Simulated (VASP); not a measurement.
CrB2, 3 atoms in the cell. The structure is hexagonal, space group P6/mmm (No. 191). The conventional cell has a = 2.970 Å, b = 2.970 Å, c = 3.070 Å, α = 90.00°, β = 90.00°, γ = 120.00°. Around Cr (site symmetry 6/mmm) lie 12 B at 2.30 Å. B (site symmetry -6m2) has 3 B at 1.71 Å as nearest neighbours. 

- Program: VASP 6.6.1
- Task: single point
- Functional: PBE
- Potentials or basis: VASP PAW PBE potentials, release 64 (Cr_pv, B)
- Cutoff: 520 eV
- k mesh: 6 × 6 × 6
- Occupations: gaussian, width 0.1 eV
- Spin: collinear spin, typed start
- Starting moments: [3.0, 0.0, 0.0] μB
- Dipole correction: no
- Further INCAR settings: ALGO = Fast; EDIFF = 1e-06; NBANDS = 20

Potentials or basis: VASP PAW PBE potentials, release 64 (Cr_pv, B).

The run is started by

```bash
$ cat potpaw_PBE.64/Cr_pv/POTCAR potpaw_PBE.64/B/POTCAR > POTCAR
$ mpirun -np 1 vasp_std > vasp.out
```

Hardware: 1 thread of Intel(R) Xeon(R) Platinum 8488C (Sapphire Rapids) (shared host).

Q: Estimate the wall time of this run.

A: Wall time 18 s on 1 thread of Intel(R) Xeon(R) Platinum 8488C (Sapphire Rapids), with other jobs on the host, peak memory 0.16 GiB. Counts: scf iterations 17, k points 28.
